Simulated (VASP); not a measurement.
# MnCl2 (R-3m) in VASP: single point with r2SCAN

Aim: the single point of MnCl2 with r2SCAN.

Program: VASP 6.6.1. These are calculated values, not measurements. Logs are shortened: lines on timing, memory, paths and dates and some standing lists are left out, and cuts for length are marked.

**1. The cell of the first run**

Symmetry: R-3m, No. 166, trigonal system. Conventional cell: a = 3.686 Å, b = 3.686 Å, c = 17.470 Å, α = 90.00°, β = 90.00°, γ = 120.00°. Within 3.4 Å of Mn (site symmetry -3m) lie 6 Cl at 2.58 Å. Cl (site symmetry 3m) has 3 Mn at 2.58 Å within 3.4 Å.

**2. Single point, r2SCAN, collinear spin, ferromagnetic start**

File POSCAR:

```
MnCl2
1.0
    1.8430000783      1.0640565913      5.8233300000
   -1.8430000783      1.0640565913      5.8233300000
    0.0000000000     -2.1281131826      5.8233300000
Mn Cl
1 2
Direct
    0.0000000000      0.0000000000      0.0000000000
    0.2500000000      0.2500000000      0.2500000000
    0.7500000000      0.7500000000      0.7500000000
```

File INCAR.step1:

```
PREC = Accurate
ENCUT = 520
ISMEAR = 0
SIGMA = 0.1
LREAL = False
LASPH = True
NELM = 150
ISPIN = 2
MAGMOM = 4 0 0
LMAXMIX = 4
NBANDS = 24
GGA = PE
ALGO = Normal
EDIFF = 1E-4
LWAVE = True
LCHARG = False
```

File INCAR.step2:

```
PREC = Accurate
ENCUT = 520
EDIFF = 1E-7
ISMEAR = 0
SIGMA = 0.1
LREAL = False
LASPH = True
NELM = 150
ALGO = Normal
ISIF = 2
LWAVE = False
LCHARG = False
ISPIN = 2
MAGMOM = 4 0 0
LORBIT = 11
LMAXMIX = 4
METAGGA = R2SCAN
LMIXTAU = True
NBANDS = 24
ISTART = 1
```

File KPOINTS:

```
Automatic mesh
0
Gamma
  6 6 6
```

Potentials or basis: VASP PAW PBE potentials, release 64 (Mn_pv, Cl).

On the command line:

```bash
$ cat potpaw_PBE.64/Mn_pv/POTCAR potpaw_PBE.64/Cl/POTCAR > POTCAR
$ cp INCAR.step1 INCAR
$ mpirun -np 1 vasp_std > vasp.out
$ cp INCAR.step2 INCAR
$ mpirun -np 1 vasp_std > vasp.out
```

OUTCAR:

```text
PREC = Accurate
   ENCUT = 520
   EDIFF = 1E-7
   ISMEAR = 0
   LREAL = False
   LASPH = True
   NELM = 150
   ISIF = 2
   ISPIN = 2
   LORBIT = 11
   METAGGA = R2SCAN
   ISTART = 1

 ion  position               nearest neighbor table
   1  0.000  0.000  0.000-   3 2.58   2 2.58   3 2.58   3 2.58   2 2.58   2 2.58
   2  0.250  0.250  0.250-   1 2.58   1 2.58   1 2.58
   3  0.750  0.750  0.750-   1 2.58   1 2.58   1 2.58

  LATTYP: Found a trigonal (rhomboedric) cell.
 ALAT       =     6.2000030651
 COS(alpha) =     0.8232754459

  Lattice vectors:

 A1 = (   1.8430000783,   1.0640565913,   5.8233300000)
 A2 = (  -1.8430000783,   1.0640565913,   5.8233300000)
 A3 = (   0.0000000000,  -2.1281131826,   5.8233300000)

Analysis of symmetry for initial positions (statically):
=====================================================================
 Subroutine PRICEL returns:
 Original cell was already a primitive cell.

 Routine SETGRP: Setting up the symmetry group for a
 trigonal (rhombohedral) supercell.

 Subroutine GETGRP returns: Found 12 space group operations
 (whereof 12 operations were pure point group operations)
 out of a pool of 12 trial point group operations.

The static configuration has the point symmetry D_3d.

Analysis of symmetry for dynamics (positions and initial velocities):
=====================================================================
 Subroutine PRICEL returns:
 Original cell was already a primitive cell.

 Routine SETGRP: Setting up the symmetry group for a
 trigonal (rhombohedral) supercell.

 Subroutine GETGRP returns: Found 12 space group operations
 (whereof 12 operations were pure point group operations)
 out of a pool of 12 trial point group operations.

The dynamic configuration has the point symmetry D_3d.

Analysis of structural, dynamic, and magnetic symmetry:
=====================================================================
 Subroutine PRICEL returns:
 Original cell was already a primitive cell.

 Routine SETGRP: Setting up the symmetry group for a
 trigonal (rhombohedral) supercell.

 Subroutine GETGRP returns: Found 12 space group operations
 (whereof 12 operations were pure point group operations)
 out of a pool of 12 trial point group operations.

The overall configuration has the point symmetry D_3d.

 Subroutine INISYM returns: Found 12 space group operations
 (whereof 12 operations are pure point group operations),
 and found     1 'primitive' translations

----------------------------------------------------------------------------------------

                                     Primitive cell

  volume of cell :      68.5193

  direct lattice vectors                    reciprocal lattice vectors
     1.843000078  1.064056591  5.823330000     0.271296787  0.156633273  0.057241017
    -1.843000078  1.064056591  5.823330000    -0.271296787  0.156633273  0.057241017
     0.000000000 -2.128113183  5.823330000     0.000000000 -0.313266546  0.057241017

  length of vectors
     6.200003065  6.200003065  6.200003065     0.318453235  0.318453235  0.318453235

  position of ions in fractional coordinates (direct lattice)
     0.000000000  0.000000000  0.000000000
     0.250000000  0.250000000  0.250000000
     0.750000000  0.750000000  0.750000000

  ion indices of the primitive-cell ions
   primitive index   ion index
                 1           1
                 2           2
                 3           3

----------------------------------------------------------------------------------------

 KPOINTS: Automatic mesh

Automatic generation of k-mesh.
 Grid dimensions read from file:
 generate k-points for:    6    6    6

 Generating k-lattice:

  Cartesian coordinates                     Fractional coordinates (reciprocal lattice)
     0.045216131  0.026105546  0.009540170     0.166666667 -0.000000000 -0.000000000
    -0.045216131  0.026105546  0.009540170    -0.000000000  0.166666667 -0.000000000
     0.000000000 -0.052211091  0.009540170    -0.000000000 -0.000000000  0.166666667

  Length of vectors
     0.053075539  0.053075539  0.053075539

  Shift w.r.t. Gamma in fractional coordinates (k-lattice)
     0.000000000  0.000000000  0.000000000

 Subroutine IBZKPT returns following result:
 ===========================================

 Found     32 irreducible k-points:

 Following reciprocal coordinates:
            Coordinates               Weight
  0.000000  0.000000  0.000000      1.000000
  0.166667 -0.000000 -0.000000      6.000000
  0.333333 -0.000000  0.000000      6.000000
  0.500000 -0.000000 -0.000000      3.000000
  0.166667  0.166667 -0.000000      6.000000
  0.333333  0.166667  0.000000     12.000000
[... 16 lines left out ...]
  0.500000  0.500000  0.166667      6.000000
 -0.333333  0.500000  0.166667     12.000000
 [... further k-points ...]
   k-points           NKPTS =     32   k-points in BZ     NKDIM =     32   number of bands    NBANDS=     24
   number of dos      NEDOS =    301   number of ions     NIONS =      3
   total plane-waves  NPLWV = 110592
   dimension x,y,z NGX =    48 NGY =   48 NGZ =   48
   dimension x,y,z NGXF=    96 NGYF=   96 NGZF=   96
   ions per type =               1   2
   NGX,Y,Z   is equivalent  to a cutoff of  12.87, 12.87, 12.87 a.u.
   NGXF,Y,Z  is equivalent  to a cutoff of  25.74, 25.74, 25.74 a.u.
 SYSTEM =  unknown system
   PREC   = accura    normal or accurate (medium, high low for compatibility)
   ISTART =      1    job   : 0-new  1-cont  2-samecut
   ICHARG =      0    charge: 1-file 2-atom 10-const
   ISPIN  =      2    spin polarized calculation?
   LNONCOLLINEAR =      F non collinear calculations
   LSORBIT =      F    spin-orbit coupling
   LASPH  =      T    aspherical Exc in radial PAW
   ENCUT  =  520.0 eV  38.22 Ry    6.18 a.u.  11.53 11.53 11.53*2*pi/ulx,y,z
   NELM   =    150;   NELMIN=  2; NELMDL=  0     # of ELM steps
   EDIFF  = 0.1E-06   stopping-criterion for ELM
   LREAL  =      F    real-space projection
   EDIFFG = 0.1E-05   stopping-criterion for IOM
   NSW    =      0    number of steps for IOM
   IBRION =     -1    ionic relax: 0-MD 1-quasi-New 2-CG
   NFREE  =      0    steps in history (QN), initial steepest desc. (CG)
   ISIF   =      2    stress and relaxation
   ISYM   =      2    0-nonsym 1-usesym 2-fastsym
   POTIM  = 0.5000    time-step for ionic-motion
   TEBEG  =    0.0;   TEEND  =   0.0 temperature during run
   PSTRESS=    0.0 pullay stress
   NELECT =      27.0000    total number of electrons
   NUPDOWN=      -1.0000    fix difference up-down
   EMIN   =  10.00;   EMAX   =-10.00  energy-range for DOS
   EFERMI =   0.00;   METHOD = LEGACY
   ISMEAR =     0;   SIGMA  =   0.10  broadening in eV -4-tet -1-fermi 0-gaus
   EFERMI_NEDOS =   21; number of points for ismear=-14 and -15
   IALGO  =     38    algorithm
   IMIX   =      4    mixing-type and parameters
     AMIX     =   0.40;   BMIX     =  1.00
     AMIX_MAG =   1.60;   BMIX_MAG =  1.00
  volume/ion in A,a.u.               =      22.84       154.13
  Fermi-wavevector in a.u.,A,eV,Ry     =   1.200214  2.268075 19.599362  1.440512
  Thomas-Fermi vector in A             =   2.336055
   LORBIT       =     11    0 simple, 1 ext, 2 COOP (PROOUT), +10 PAW based schemes
   METAGGA = R2SCAN    functional components
   LHFCALC =     F    Hartree Fock is set to
   AEXX    =    0.0000 exact exchange contribution
   IVDW    =     0    specifies the selected vdW correction
   LEPSILON=     F    determine dielectric tensor
   LRPA    =     F    only Hartree local field effects (RPA)
 spin polarized calculation
 Gauss-broadening in eV      SIGMA  =   0.10
  energy-cutoff  :      520.00
  volume of cell :       68.52
 maximum number of plane-waves:      1863
 NGX is ok and might be reduce to    48
   NGX = 23   NGY = 23   NGZ = 23

 number of electron      26.9999995 magnetization       4.9999998

 Free energy of the ion-electron system (eV)
  ---------------------------------------------------
  ext. energy  EPLUGINS =         0.00000000
  ---------------------------------------------------
  free energy    TOTEN  =       -31.68100058 eV

  energy without entropy =      -31.68100058  energy(sigma->0) =      -31.68100058

 E-fermi :   2.3696     XC(G=0):  -9.5031

 val. band max:        1.7951878465   @ k =   0.5000   0.5000   0.5000
 cond. band min:       4.6802468104   @ k =   0.5000   0.5000  -0.0000
 fundamental gap:      2.8850589639
 Fermi energy:         2.3696029631

 spin component 1

 k-point     1 :       0.0000    0.0000    0.0000
  band No.  band energies     occupation
      1     -49.9185      1.00000
      2     -49.9185      1.00000
      3     -49.9171      1.00000
      4     -13.9061      1.00000
      5     -13.1370      1.00000
      6      -3.2068      1.00000
[... 16 lines left out ...]
     23      13.5819      0.00000
     24      14.1260      0.00000

 k-point     2 :       0.1667   -0.0000   -0.0000
  band No.  band energies     occupation
      1     -49.9199      1.00000
      2     -49.9189      1.00000
      3     -49.9169      1.00000
      4     -13.7639      1.00000
      5     -13.1100      1.00000
      6      -2.9463      1.00000
[... 16 lines left out ...]
     23      13.9361      0.00000
     24      14.3018      0.00000

 k-point     3 :       0.3333   -0.0000    0.0000
  band No.  band energies     occupation
      1     -49.9226      1.00000
      2     -49.9196      1.00000
      3     -49.9165      1.00000
      4     -13.4366      1.00000
      5     -13.0765      1.00000
      6      -2.6320      1.00000
[... 16 lines left out ...]
     23      13.3559      0.00000
     24      15.1263      0.00000
[... 514 lines left out ...]
 k-point    23 :       0.5000    0.5000    0.1667
  band No.  band energies     occupation
      1     -49.9226      1.00000
      2     -49.9196      1.00000
      3     -49.9165      1.00000
      4     -13.3492      1.00000
      5     -13.1685      1.00000
      6      -2.8673      1.00000
[... 16 lines left out ...]
     23      13.8002      0.00000
     24      15.7315      0.00000

 k-point    24 :      -0.3333    0.5000    0.1667
  band No.  band energies     occupation
      1     -49.9233      1.00000
      2     -49.9206      1.00000
      3     -49.9163      1.00000
      4     -13.1952      1.00000
      5     -13.1223      1.00000
      6      -3.0170      1.00000
[... 16 lines left out ...]
     23      14.2395      0.00000
     24      15.7075      0.00000

 [... further k-points ...]

 spin component 2

 k-point     1 :       0.0000    0.0000    0.0000
  band No.  band energies     occupation
      1     -43.5328      1.00000
      2     -43.5328      1.00000
      3     -43.5215      1.00000
      4     -13.7359      1.00000
      5     -12.9746      1.00000
      6      -2.6976      1.00000
[... 16 lines left out ...]
     23      14.4100      0.00000
     24      14.8588      0.00000

 k-point     2 :       0.1667   -0.0000   -0.0000
  band No.  band energies     occupation
      1     -43.5350      1.00000
      2     -43.5333      1.00000
      3     -43.5211      1.00000
      4     -13.5955      1.00000
      5     -12.9435      1.00000
      6      -2.4529      1.00000
[... 16 lines left out ...]
     23      14.6008      0.00000
     24      14.7320      0.00000

 k-point     3 :       0.3333   -0.0000    0.0000
  band No.  band energies     occupation
      1     -43.5395      1.00000
      2     -43.5344      1.00000
      3     -43.5204      1.00000
      4     -13.2702      1.00000
      5     -12.9044      1.00000
      6      -2.0763      1.00000
[... 16 lines left out ...]
     23      13.6391      0.00000
     24      15.5312      0.00000
[... 514 lines left out ...]
 k-point    23 :       0.5000    0.5000    0.1667
  band No.  band energies     occupation
      1     -43.5395      1.00000
      2     -43.5344      1.00000
      3     -43.5204      1.00000
      4     -13.1862      1.00000
      5     -12.9930      1.00000
      6      -2.3703      1.00000
[... 16 lines left out ...]
     23      14.2040      0.00000
     24      16.2921      0.00000

 k-point    24 :      -0.3333    0.5000    0.1667
  band No.  band energies     occupation
      1     -43.5406      1.00000
      2     -43.5361      1.00000
      3     -43.5200      1.00000
      4     -13.0321      1.00000
      5     -12.9455      1.00000
      6      -2.5406      1.00000
[... 16 lines left out ...]
     23      14.5552      0.00000
     24      16.3208      0.00000

 [... further k-points ...]

------------------------ aborting loop because EDIFF is reached ----------------------------------------

  FORCE on cell =-STRESS in cart. coord.  units (eV):
  Direction    XX          YY          ZZ          XY          YZ          ZX
  --------------------------------------------------------------------------------------
  -------------------------------------------------------------------------------------
  Total       -0.5684368     -0.5684368     -0.9496890      0.0000000      0.0000000      0.0000000
  in kB      -13.2916845    -13.2916845    -22.2064553      0.0000000      0.0000000      0.0000000
  external PRESSURE =     -16.2632748 kB  Pullay stress =       0.0000000 kB

 VOLUME and BASIS-vectors are now :
 -----------------------------------------------------------------------------
  energy-cutoff  :      520.00
  volume of cell :       68.52
      direct lattice vectors                 reciprocal lattice vectors
     1.843000078  1.064056591  5.823330000     0.271296787  0.156633273  0.057241017
    -1.843000078  1.064056591  5.823330000    -0.271296787  0.156633273  0.057241017
     0.000000000 -2.128113183  5.823330000     0.000000000 -0.313266546  0.057241017

 POSITION                                       TOTAL-FORCE (eV/Angst)
 -----------------------------------------------------------------------------------
      0.00000      0.00000      0.00000         0.000000     -0.000000     -0.000000
      0.00000      0.00000      4.36750        -0.000000     -0.000000      0.555263
      0.00000      0.00000     13.10249        -0.000000      0.000000     -0.555263
 -----------------------------------------------------------------------------------
    total drift:                               -0.000000      0.000000      0.000000

  FREE ENERGIE OF THE ION-ELECTRON SYSTEM (eV)
  ---------------------------------------------------
  free  energy   TOTEN  =       -31.6810005774 eV

  energy  without entropy=      -31.6810005774  energy(sigma->0) =      -31.68100058

 total charge

# of ion       s       p       d       tot
------------------------------------------
    1        0.186   6.133   4.892  11.211
    2        1.607   3.562   0.000   5.169
    3        1.607   3.562   0.000   5.169
--------------------------------------------------
tot          3.400  13.257   4.892  21.548

 magnetization (x)

# of ion       s       p       d       tot
------------------------------------------
    1        0.029   0.021   4.501   4.551
    2        0.009   0.073   0.000   0.082
    3        0.009   0.073   0.000   0.082
--------------------------------------------------
tot          0.047   0.167   4.501   4.715
```

Run time: 12 min. Hardware: 1 thread of Intel Xeon Platinum 8375C at 2.90GHz (Ice Lake), shared host; peak memory 0.48 GiB.

Results:

```
Free energy                                           : -31.6810 eV
Pressure                                              : -1.6 GPa
Largest force                                         : 0.555 eV/Å
Band gap on the k mesh                                : 2.88 eV
Net moment                                            : 5.00 μB per cell
Site moments                                          : Mn +4.55; Cl +0.08 μB
Valence electrons inside the program's atomic spheres : Mn 11.21; Cl 5.17
```

Forces on the atoms (eV/Å):
```
Mn   0.000  0.000  0.000
Cl   0.000  0.000  0.555
Cl   0.000  0.000 -0.555
```

Caveat: the PAW data sets were made with another functional, which shifts forces and pressure a little; a cell with one magnetic atom can't hold antiferromagnetic order, which such compounds often take. A k mesh can miss the band edges.
